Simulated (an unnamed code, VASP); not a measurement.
**Cross-check of KCl (Sylvite) between VASP and the unnamed code**

One calculation is typed for both programs; each brings its own data sets. How far apart do they land? The cell is taken from a series of runs on this material, whose earlier steps may have relaxed, scaled, displaced or heated it; both programs get it as it stands.

Method: plane waves, with VASP 6.6.1 beside it; r2SCANh with an exact-exchange share of 0.1, in the unnamed code.

### 1. The starting structure

Symmetry: Fm-3m, No. 225, cubic system. Conventional cell: a = 6.293 Å, b = 6.293 Å, c = 6.293 Å, α = 90.00°, β = 90.00°, γ = 90.00°. Nearest to K lie 6 Cl at 3.15 Å. Cl has 6 K at 3.15 Å nearest. Farther neighbours and most contacts between anions are not listed.

### 2. The unnamed code: single point, r2SCANh with an exact-exchange share of 0.1

The unnamed code runs on its default PAW (the set named soft_2) files.

With cell and atoms fixed, the geometry can't cause a difference; cores, projectors, grids and the points listed under the comparison can.

The input, input.yaml:

```yaml
crystal:
  lattice:
    - [0.0, 3.14647, 3.14647]
    - [3.14647, 0.0, 3.14647]
    - [3.14647, 3.14647, 0.0]
  atoms:
    - { symbol: K, position: [0.0, 0.0, 0.0] }
    - { symbol: Cl, position: [0.5, 0.5, 0.5] }
kpoints:
  mp_grid: { grid: [6, 6, 6] }
  band_path:
    path:
      - [0.0, 0.0, 0.0]
      - [0.5, 0.0, 0.5]
      - [0.625, 0.25, 0.625]
      - [0.375, 0.375, 0.75]
      - [0.5, 0.5, 0.5]
      - [0.5, 0.25, 0.75]
    npoints: 1
hamiltonian:
  xc: r2scanh
scf:
  occupations: { method: gaussian, width: 0.02 }
  n_extra_bands: 5
output:
  eigenvalues: true
  populations: true
```

Launch:

```sh
dft run input.yaml --threads 8 --pin off --max-ram 16384MiB --backend cpu --events-out ev --progress --plain --runs-dir out
```

Numbers of over 12 decimals in the logs are rounded to 6 here.

The log of the run:

```text
scf.n_extra_bands = 5 over 8 filled bands (N_el = 16.0): the run solves 13 bands
Engine: dft, aarch64-unknown-linux-gnu
Pseudopotentials: kind: paw
Pseudopotential: K, paw, valence charge 9, recommended cutoff 500 eV (meta_gga), K.paw
Pseudopotential: Cl, paw, valence charge 7, recommended cutoff 500 eV (meta_gga), Cl.paw
Functional definition: r2SCANh
  parameter a = 0.1
  parameter k0 = 0.174
  parameter k1 = 0.065
  parameter a1 = 4.9479
  exchange = (1 - a)*r2scan_x(k0 = k0, k1 = k1, a1 = a1) + a*exact_x
  correlation = r2scan_c
Crystal: 2 atoms, lattice volume = 62.302 Å³
Basis set: ecut = 500 eV, 1591 PW (Γ), exchange–correlation on 144×144×144 points (64 copies of the dense FFT grid, shifted against one another)
Bands: 13, of which v1, the nominal top of the filled ones, is band 8 counted from 1 (7 counted from 0)
Symmetry: 48 space group operations
Space group: Fm-3m (ITA 225), of the structure as read, at distance tolerance 4.0e-5 Å
k-points: 16 of 216
Non-local potential: K, projectors of the file, l = 0: 3, l = 1: 2, l = 2: 2
Non-local potential: Cl, projectors of the file, l = 0: 2, l = 1: 2, l = 2: 2
PAW form: soft (Blöchl's): semilocal exchange-correlation on the pseudo side does not see the compensation charge
PAW frozen core: K, regenerated for the run's functional, and the local potential with it (the file was generated under x = pbe(κ = 0.804, μ = 0.219515), c = pbe(β = 0.066725))
PAW frozen core: Cl, regenerated for the run's functional, and the local potential with it (the file was generated under x = pbe(κ = 0.804, μ = 0.219515), c = pbe(β = 0.066725))
PAW one-centre angular grid: K, 302 points (default); XC on 160 Gauss nodes
PAW one-centre angular grid: Cl, 302 points (default); XC on 160 Gauss nodes
Initial density: superposition of atomic densities (neutral atoms: chi_scale 0, normalization atom), corrected by the library's trained network
Initial wavefunctions: pseudopotential atomic-orbital guess
Functional: x = r2scan, c = r2scan; τ floored in thin density (d = 2e-4 eV/Å³), warm-up for x = 0.9 r2scan + 0.1 exact, c = r2scan; τ floored in thin density (d = 2e-4 eV/Å³)
SCF iter   1: F=—  HF=-2630.454444 eV  |F-HF|=—  |Δ(HF+E_count)|=         —  Δρ=3.98e-3  dr2=5.66e-3  dr2_τ=1.40e-3  ethr=1.77e-3  ⟨swp⟩=12.6  Hψ=1220  notcnv=0
preconditioner: auto → none  [insulator: Δε(μ)=5.876 eV  Ē_g=16.571 eV  σ=0.020 eV  W_gap=1.00  n_scr=14 (ndim 8)  ℏωp=17.6 eV  f_vac=0.092  D(μ)=0.00/eV (n_scr^D=0)]
SCF iter   2: F=-2630.472906 eV  HF=-2630.472850 eV  |F-HF|=5.58e-5  |Δ(HF+E_count)|=   1.84e-2  Δρ=1.59e-3  dr2=6.32e-4  dr2_τ=7.83e-5  ethr=3.54e-5  ⟨swp⟩=6.2  Hψ=735  notcnv=0  defer=1
SCF 1 stopped early in 2 iterations: F = -2630.472906 eV  dr2 = 6.32e-4
  greatest PAW one-centre occupation: 0.989 electrons in one spin orbital (limit 2), on the K atom at site 0 (counted from 0), in its partial waves of l = 0
Initial density: handed on by an earlier stage of this run
Initial wavefunctions: those handed on with the density
Functional: x = 0.9 r2scan + 0.1 exact, c = r2scan; τ floored in thin density (d = 2e-4 eV/Å³)
Frozen-core exchange: fock
SCF iter   1: F=—  HF=-2630.378244 eV  |F-HF|=—  |Δ(HF+E_count)|=         —  Δρ=2.12e-3  dr2=1.45e-3  dr2_τ=4.77e-5  ethr=3.95e-5  ⟨swp⟩=6.2  Hψ=762  notcnv=0
preconditioner: auto → none  [insulator: Δε(μ)=6.536 eV  Ē_g=17.513 eV  σ=0.020 eV  W_gap=1.00  n_scr=14 (ndim 8)  ℏωp=17.6 eV  f_vac=0.092  D(μ)=0.00/eV (n_scr^D=0)]
SCF iter   2: F=—  HF=-2630.378123 eV  |F-HF|=—  |Δ(HF+E_count)|=   1.21e-4  Δρ=1.02e-3  dr2=2.45e-4  dr2_τ=1.19e-5  ethr=8.24e-6  ⟨swp⟩=3.6  Hψ=492  notcnv=0
iter 3 solved again at ethr=5.26e-8 eV; its pass at ethr=1.52e-6 eV (dr2=8.42e-6 eV) is discarded
SCF iter   3: F=—  HF=-2630.378221 eV  |F-HF|=—  |Δ(HF+E_count)|=   9.80e-5  Δρ=1.42e-4  dr2=9.20e-6  dr2_τ=1.32e-6  ethr=5.26e-8  ⟨swp⟩=2.8  Hψ=719  notcnv=0
SCF iter   4: F=—  HF=-2630.378220 eV  |F-HF|=—  |Δ(HF+E_count)|=   6.59e-7  Δρ=1.88e-5  dr2=2.15e-7  dr2_τ=8.06e-8  ethr=5.26e-8  ⟨swp⟩=3.0  Hψ=398  notcnv=0
SCF iter   5: F=-2630.378220 eV  HF=-2630.378220 eV  |F-HF|=3.14e-9  |Δ(HF+E_count)|=   1.16e-8  Δρ=5.75e-6  dr2=3.08e-8  dr2_τ=4.89e-9  ethr=1.23e-9  ⟨swp⟩=4.1  Hψ=573  notcnv=0  defer=2
SCF 2 converged in 5 iterations: F = -2630.378220 eV  dr2 = 3.08e-8
hybrid outer 1: dexx = +5.603e-5 eV, tail = 1.27e-7 eV
Frozen-core exchange: fock
SCF iter   1: F=—  HF=-2630.378222 eV  |F-HF|=—  |Δ(HF+E_count)|=         —  Δρ=9.67e-6  dr2=2.30e-8  dr2_τ=5.77e-9  ethr=6.25e-9  ⟨swp⟩=6.9  Hψ=667  notcnv=0
preconditioner: auto → none  [insulator: Δε(μ)=6.519 eV  Ē_g=17.511 eV  σ=0.020 eV  W_gap=1.00  n_scr=14 (ndim 8)  ℏωp=17.6 eV  f_vac=0.092  D(μ)=0.00/eV (n_scr^D=0)]
iter 2 solved again at ethr=7.33e-12 eV; its pass at ethr=1.44e-10 eV (dr2=1.17e-9 eV) is discarded
SCF iter   2: F=-2630.378222 eV  HF=-2630.378222 eV  |F-HF|=1.25e-9  |Δ(HF+E_count)|=   7.48e-9  Δρ=2.83e-6  dr2=1.22e-9  dr2_τ=3.10e-10  ethr=7.33e-12  ⟨swp⟩=2.4  Hψ=715  notcnv=0
SCF 3 converged in 2 iterations: F = -2630.378222 eV  dr2 = 1.22e-9
hybrid outer 2: dexx = +1.606e-9 eV, tail = 3.73e-9 eV, Δε = 2.17e-4 eV (about 3.97e-5 eV left of the loop's levels)
NSCF: frozen V_eff on 6 k-points
hybrid SCF converged: 2 outer / 7 inner (+2 warm-up), last move |dexx| = 1.61e-9 eV, tail = 3.73e-9 eV
Stability not checked: this state was not tested for a lower state beside it, because the functional holds exact exchange (a hybrid, or Hartree-Fock), whose exchange loop this test does not read (fock_operator; see scf.lower_state_search)
Free energy (F): -2630.378222 eV
Frozen-core exchange: fock
Harris-Foulkes:  -2630.378222 eV  (|F-HF|=1.25e-9)
Internal energy: -2630.378222 eV  (E = F + TS)
E sigma→0 (E₀):  -2630.378222 eV
Fermi energy:    3.201595 eV
--- Per-component energies (eV) ---
  E_band       = -154.332526
  E_kinetic    = 415.689564
  E_local      = -833.660568  (includes V_loc(G=0)·N_el)
  E_nonlocal   = 40.790847
  E_hartree    = 279.448124
  E_xc         = -216.932577
  E_vxc        = -290.919235  (∫ρ·V_xc dr)
  E_exx        = -18.435576  (= α·E_x^exact, valence–valence)
  E_paw        = -1457.874203  (= ΣΔE_a)
  E_vpaw       = -24.070549  (= ΣTr[D̂ρ^β])
  E_aug_tail   = 0.000035  (compensation charges beyond the density's cutoff)
  E_vtau       = 15.812430  (kinetic-family band-sum trace: ∫τ·v_τ [+ j·A + Jᵃ·Aᵃ] dr)
  E_ewald      = -839.020646
  E_core_change = -0.383223  (= ΣΔE_core)
  E_smearing   = -0.000000  (= −TS)
  E_closure    = -0.000000  (closes the sum)
  Σ components = -2630.378222   (vs F -2630.378222, Δ=-4.55e-13)
--- Band table (eV; the first three rows and the last of 16) ---
  k-point 0: bands = [... 4 lower, -11.1941, -0.0579, -0.0579, -0.0579, 6.4610, 9.7740, 9.7740, 9.7740, ... 1 higher]
  k-point 1: bands = [... 4 lower, -11.1381, -0.3727, -0.1452, -0.1452, 7.1050, 9.5347, 10.1398, 10.1398, ... 1 higher]
  k-point 2: bands = [... 4 lower, -11.0311, -0.9054, -0.3115, -0.3115, 8.3131, 9.5848, 11.1385, 11.1385, ... 1 higher]
  k-point 15: bands = [... 4 lower, -11.1492, -0.6575, -0.4920, -0.4327, 8.4725, 10.2219, 10.6504, 11.8524, ... 1 higher]
--- Löwdin populations: 2 sites ---
  site symbol       q [e]
     0      K      8.2242
     1     Cl      7.7252
  spilling = 0.003163 (of n_electrons = 16.000000)
```

Run time: 17 s. Hardware: 8 threads of Arm Neoverse V1, shared host; peak memory 2 GiB.

In the SCF lines HF is the Harris–Foulkes energy and dr2 the Hartree energy of the density residual, in eV; the loop may stop once dr2 is under the threshold and the program's other checks hold. Hψ counts applications of the Hamiltonian.

### 3. VASP: single point, r2SCANh with an exact-exchange share of 0.1

The same cell, functional, mesh and smearing now go to VASP, with its own data sets.

Lines of VASP's logs that name or quote its potential files are left out.

The run reads the wave functions of an earlier VASP run, which isn't shown here.

The input, INCAR:

```
SYSTEM = KCl
PREC = Accurate
ENCUT = 400
EDIFF = 1E-06
NELM = 100
ISMEAR = 0
SIGMA = 0.02
LREAL = .FALSE.
ALGO = Normal
LHFCALC = .TRUE.
AEXX = 0.1
METAGGA = R2SCAN
LASPH = .TRUE.
NBANDS = 14
PRECFOCK = Fast
LORBIT = 11
LWAVE = .FALSE.
LCHARG = .FALSE.
KPAR = 8
ISIF = 2
```

The input, POSCAR:

```
KCl
1.0
    0.0000000000      3.1464700000      3.1464700000
    3.1464700000      0.0000000000      3.1464700000
    3.1464700000      3.1464700000      0.0000000000
K Cl
1 1
Direct
    0.0000000000      0.0000000000      0.0000000000
    0.5000000000      0.5000000000      0.5000000000
```

The input, KPOINTS:

```
Automatic mesh
0
Gamma
6 6 6
0 0 0
```

The projector-augmented-wave data sets are K_sv and Cl (PBE family, release 64).

Launch:

```sh
mpirun -np 8 vasp_std
```

The log of the run:

```text
[banner, memory and clock lines left out]
running    8 mpi-ranks, on    1 nodes
 distrk:  each k-point on    1 cores,    8 groups
 distr:  one band on    1 cores,    1 groups

 POSCAR found type information on POSCAR K Cl
 POSCAR found :  2 types and       2 ions
|                                                                             |
|           W    W    AA    RRRRR   N    N  II  N    N   GGGG   !!!           |
|           W    W   A  A   R    R  NN   N  II  NN   N  G    G  !!!           |
|           W    W  A    A  R    R  N N  N  II  N N  N  G       !!!           |
|           W WW W  AAAAAA  RRRRR   N  N N  II  N  N N  G  GGG   !            |
|           WW  WW  A    A  R   R   N   NN  II  N   NN  G    G                |
|           W    W  A    A  R    R  N    N  II  N    N   GGGG   !!!           |
|                                                                             |
|     For optimal performance we recommend to set                             |
|       NCORE = 2 up to number-of-cores-per-socket                            |
|     NCORE specifies how many cores store one orbital (NPAR=cpu/NCORE).      |
|     This setting can greatly improve the performance of VASP for DFT.       |
|     The default, NCORE=1 might be grossly inefficient on modern             |
|     multi-core architectures or massively parallel machines. Do your        |
|     Unfortunately you need to use the default for GW and RPA                |
|     calculations (for HF NCORE is supported but not extensively tested      |
|     yet).                                                                   |
|                                                                             |

|                                                                             |
|               ----> ADVICE to this user running VASP <----                  |
|                                                                             |
|     You enforced a specific xc type in the INCAR file but a different       |
|     [... a line on the potential file left out ...]
|     I HOPE YOU KNOW WHAT YOU ARE DOING!                                     |
|                                                                             |

 LDA part: xc-table for (None), standard interpolation
 found WAVECAR, reading the header
 POSCAR, INCAR and KPOINTS ok, starting setup
 FFT: planning ... GRIDC
 FFT: planning ... GRID_SOFT
 FFT: planning ... GRID
 reading WAVECAR
 the WAVECAR file was read successfully
 initial charge from wavefunction
 entering main loop
       N       E                     dE             d eps       ncg     rms          rms(c)
DAV:   1    -0.161430368885E+02   -0.16143E+02   -0.47637E-01   448   0.818E+00    0.221E+00
DAV:   2    -0.161436492982E+02   -0.61241E-03   -0.94100E-03   636   0.841E-01    0.131E+00
DAV:   3    -0.161435742351E+02    0.75063E-04   -0.10573E-03   604   0.273E-01    0.749E-01
DAV:   4    -0.161436096774E+02   -0.35442E-04   -0.20814E-04   602   0.125E-01    0.430E-01
DAV:   5    -0.161436411531E+02   -0.31476E-04   -0.65760E-05   646   0.657E-02    0.249E-01
DAV:   6    -0.161436576421E+02   -0.16489E-04   -0.13745E-05   624   0.320E-02    0.146E-01
DAV:   7    -0.161436647970E+02   -0.71549E-05   -0.48675E-06   620   0.185E-02    0.859E-02
DAV:   8    -0.161436677163E+02   -0.29192E-05   -0.11871E-06   422   0.108E-02    0.512E-02
DAV:   9    -0.161436687294E+02   -0.10132E-05   -0.61710E-07   332   0.829E-03    0.307E-02
DAV:  10    -0.161436690342E+02   -0.30476E-06   -0.25068E-07   242   0.550E-03
   1 F= -.16143669E+02 E0= -.16143669E+02  d E =-.121250E-41
```

From OUTCAR (step 3):

```text
ion  position               nearest neighbor table
   1  0.000  0.000  0.000-   2 3.15   2 3.15   2 3.15   2 3.15   2 3.15   2 3.15
   2  0.500  0.500  0.500-   1 3.15   1 3.15   1 3.15   1 3.15   1 3.15   1 3.15

  LATTYP: Found a face centered cubic cell.
 ALAT       =     6.2929400000

 Subroutine GETGRP returns: Found 48 space group operations
 (whereof 48 operations were pure point group operations)

The static configuration has the point symmetry O_h .

 Found     16 irreducible k-points:

   k-points           NKPTS =     16   k-points in BZ     NKDIM =    216   number of bands    NBANDS=     14

   dimension x,y,z NGX =    30 NGY =   30 NGZ =   30
   dimension x,y,z NGXF=    60 NGYF=   60 NGZF=   60

   ENCUT  =  400.0 eV  29.40 Ry    5.42 a.u.   7.26  7.26  7.26*2*pi/ulx,y,z

   NELECT =      16.0000    total number of electrons

 k-points in reciprocal lattice and weights: Automatic mesh
   0.00000000  0.00000000  0.00000000       0.005
   0.16666667  0.00000000  0.00000000       0.037
   0.33333333  0.00000000  0.00000000       0.037
   0.50000000  0.00000000  0.00000000       0.019
   0.16666667  0.16666667  0.00000000       0.028
   0.33333333  0.16666667  0.00000000       0.111
   0.50000000  0.16666667  0.00000000       0.111
  -0.33333333  0.16666667  0.00000000       0.111
  -0.16666667  0.16666667  0.00000000       0.056
[...]
-0.33333333  0.33333333  0.16666667       0.111
  -0.33333333  0.50000000  0.16666667       0.056

  exchange ACFDT corr.  =         0.00000000  see jH, gK, PRB 81, 115126

 average (electrostatic) potential at core
       1 -37.3945       2 -95.6390

 E-fermi :  -2.5688

 k-point     1 :       0.0000    0.0000    0.0000
  band No.  band energies     occupation
    ...
      4     -13.9665      2.00000
      5     -13.9665      2.00000
      6      -2.7562      2.00000
      7      -2.7562      2.00000
      8      -2.7562      2.00000
      9       3.7651      0.00000
     10       7.0886      0.00000
     11       7.0886      0.00000
     12       7.0887      0.00000
     13       8.1733      0.00000
    ...

 k-point     2 :       0.1667    0.0000    0.0000
  band No.  band energies     occupation
    ...
      4     -13.9684      2.00000
      5     -13.9090      2.00000
      6      -3.0703      2.00000
      7      -2.8427      2.00000
      8      -2.8427      2.00000
      9       4.4085      0.00000
     10       6.8477      0.00000
     11       7.4560      0.00000
     12       7.4560      0.00000
     13       8.5643      0.00000
    ...

 k-point     3 :       0.3333    0.0000    0.0000
  band No.  band energies     occupation
    ...
      4     -13.9722      2.00000
      5     -13.7996      2.00000
      6      -3.6022      2.00000
      7      -3.0076      2.00000
      8      -3.0076      2.00000
      9       5.6198      0.00000
     10       6.8913      0.00000
     11       8.4600      0.00000
     12       8.4600      0.00000
     13       9.5488      0.00000
    ...

  Total       -0.0141836     -0.0141836     -0.0141836     -0.0000000     -0.0000000      0.0000000
  in kB       -0.3647512     -0.3647512     -0.3647512     -0.0000000     -0.0000000      0.0000000
  external PRESSURE =      -0.3647512 kB  Pullay stress =       0.0000000 kB

  energy-cutoff  :      400.00
  volume of cell :       62.30
      direct lattice vectors                 reciprocal lattice vectors
     0.000000000  3.146470000  3.146470000    -0.158908237  0.158908237  0.158908237
     3.146470000  0.000000000  3.146470000     0.158908237 -0.158908237  0.158908237
     3.146470000  3.146470000  0.000000000     0.158908237  0.158908237 -0.158908237

 POSITION                                       TOTAL-FORCE (eV/Angst)
 -----------------------------------------------------------------------------------
      0.00000      0.00000      0.00000         0.000000      0.000000      0.000000
      3.14647      3.14647      3.14647        -0.000000     -0.000000     -0.000000
 -----------------------------------------------------------------------------------
    total drift:                                0.000000      0.000000      0.000000

  FREE ENERGIE OF THE ION-ELECTRON SYSTEM (eV)
  ---------------------------------------------------
  free  energy   TOTEN  =       -16.1436690342 eV

  energy  without entropy=      -16.1436690342  energy(sigma->0) =      -16.14366903

 total charge
# of ion       s       p       d       tot
------------------------------------------
    1        1.958   5.682   0.021   7.661
    2        1.591   3.597   0.000   5.189
--------------------------------------------------
tot          3.549   9.280   0.021  12.850

[... 3 further parts left out ...]
```

The run ends at a pressure of -0.04 GPa.

### 4. Comparison

Known differences besides the potentials themselves: exact exchange at q = 0 is treated differently, which shows on coarse meshes; VASP keeps PBE cores, the unnamed code makes them for the functional; the cutoff is 500 eV in the unnamed code and 400 eV in VASP; VASP takes a coarser grid for exact exchange (PRECFOCK = Fast). Total energies have different zeros and are not compared.

Compared:

```
              quantity  unnamed  VASP  difference
gap on the k mesh (eV)   6.519  6.521      -0.002
```

A gap on the mesh is an upper bound, since the band edges may lie between its points.

### 5. Summary of results

* difference in gap on the k mesh (single point, r2SCANh with an exact-exchange share of 0.1): -0.0024 eV

What this shows: The difference in gap on the k mesh is -0.0024 eV (single point, r2SCANh with an exact-exchange share of 0.1), within the 0.08 eV picked in this series as the mark of a large difference. How closely two codes agree says nothing of how well the functional describes the real material.

[Lines on the potential files, build, host, timing and source positions are cut from VASP's logs without a mark.]

[Logs are printed without paths, hosts, clocks, repeated set-up lines and the standing remarks that a program may print on its own settings, such as how far it seeks lower states.]

[Hosts, paths, dates, database ids (printed as entryN), source tags and the programs' standing remarks are cut or masked in the printed files.]

[VASP runs that did not converge can be left out without a line of their own.]
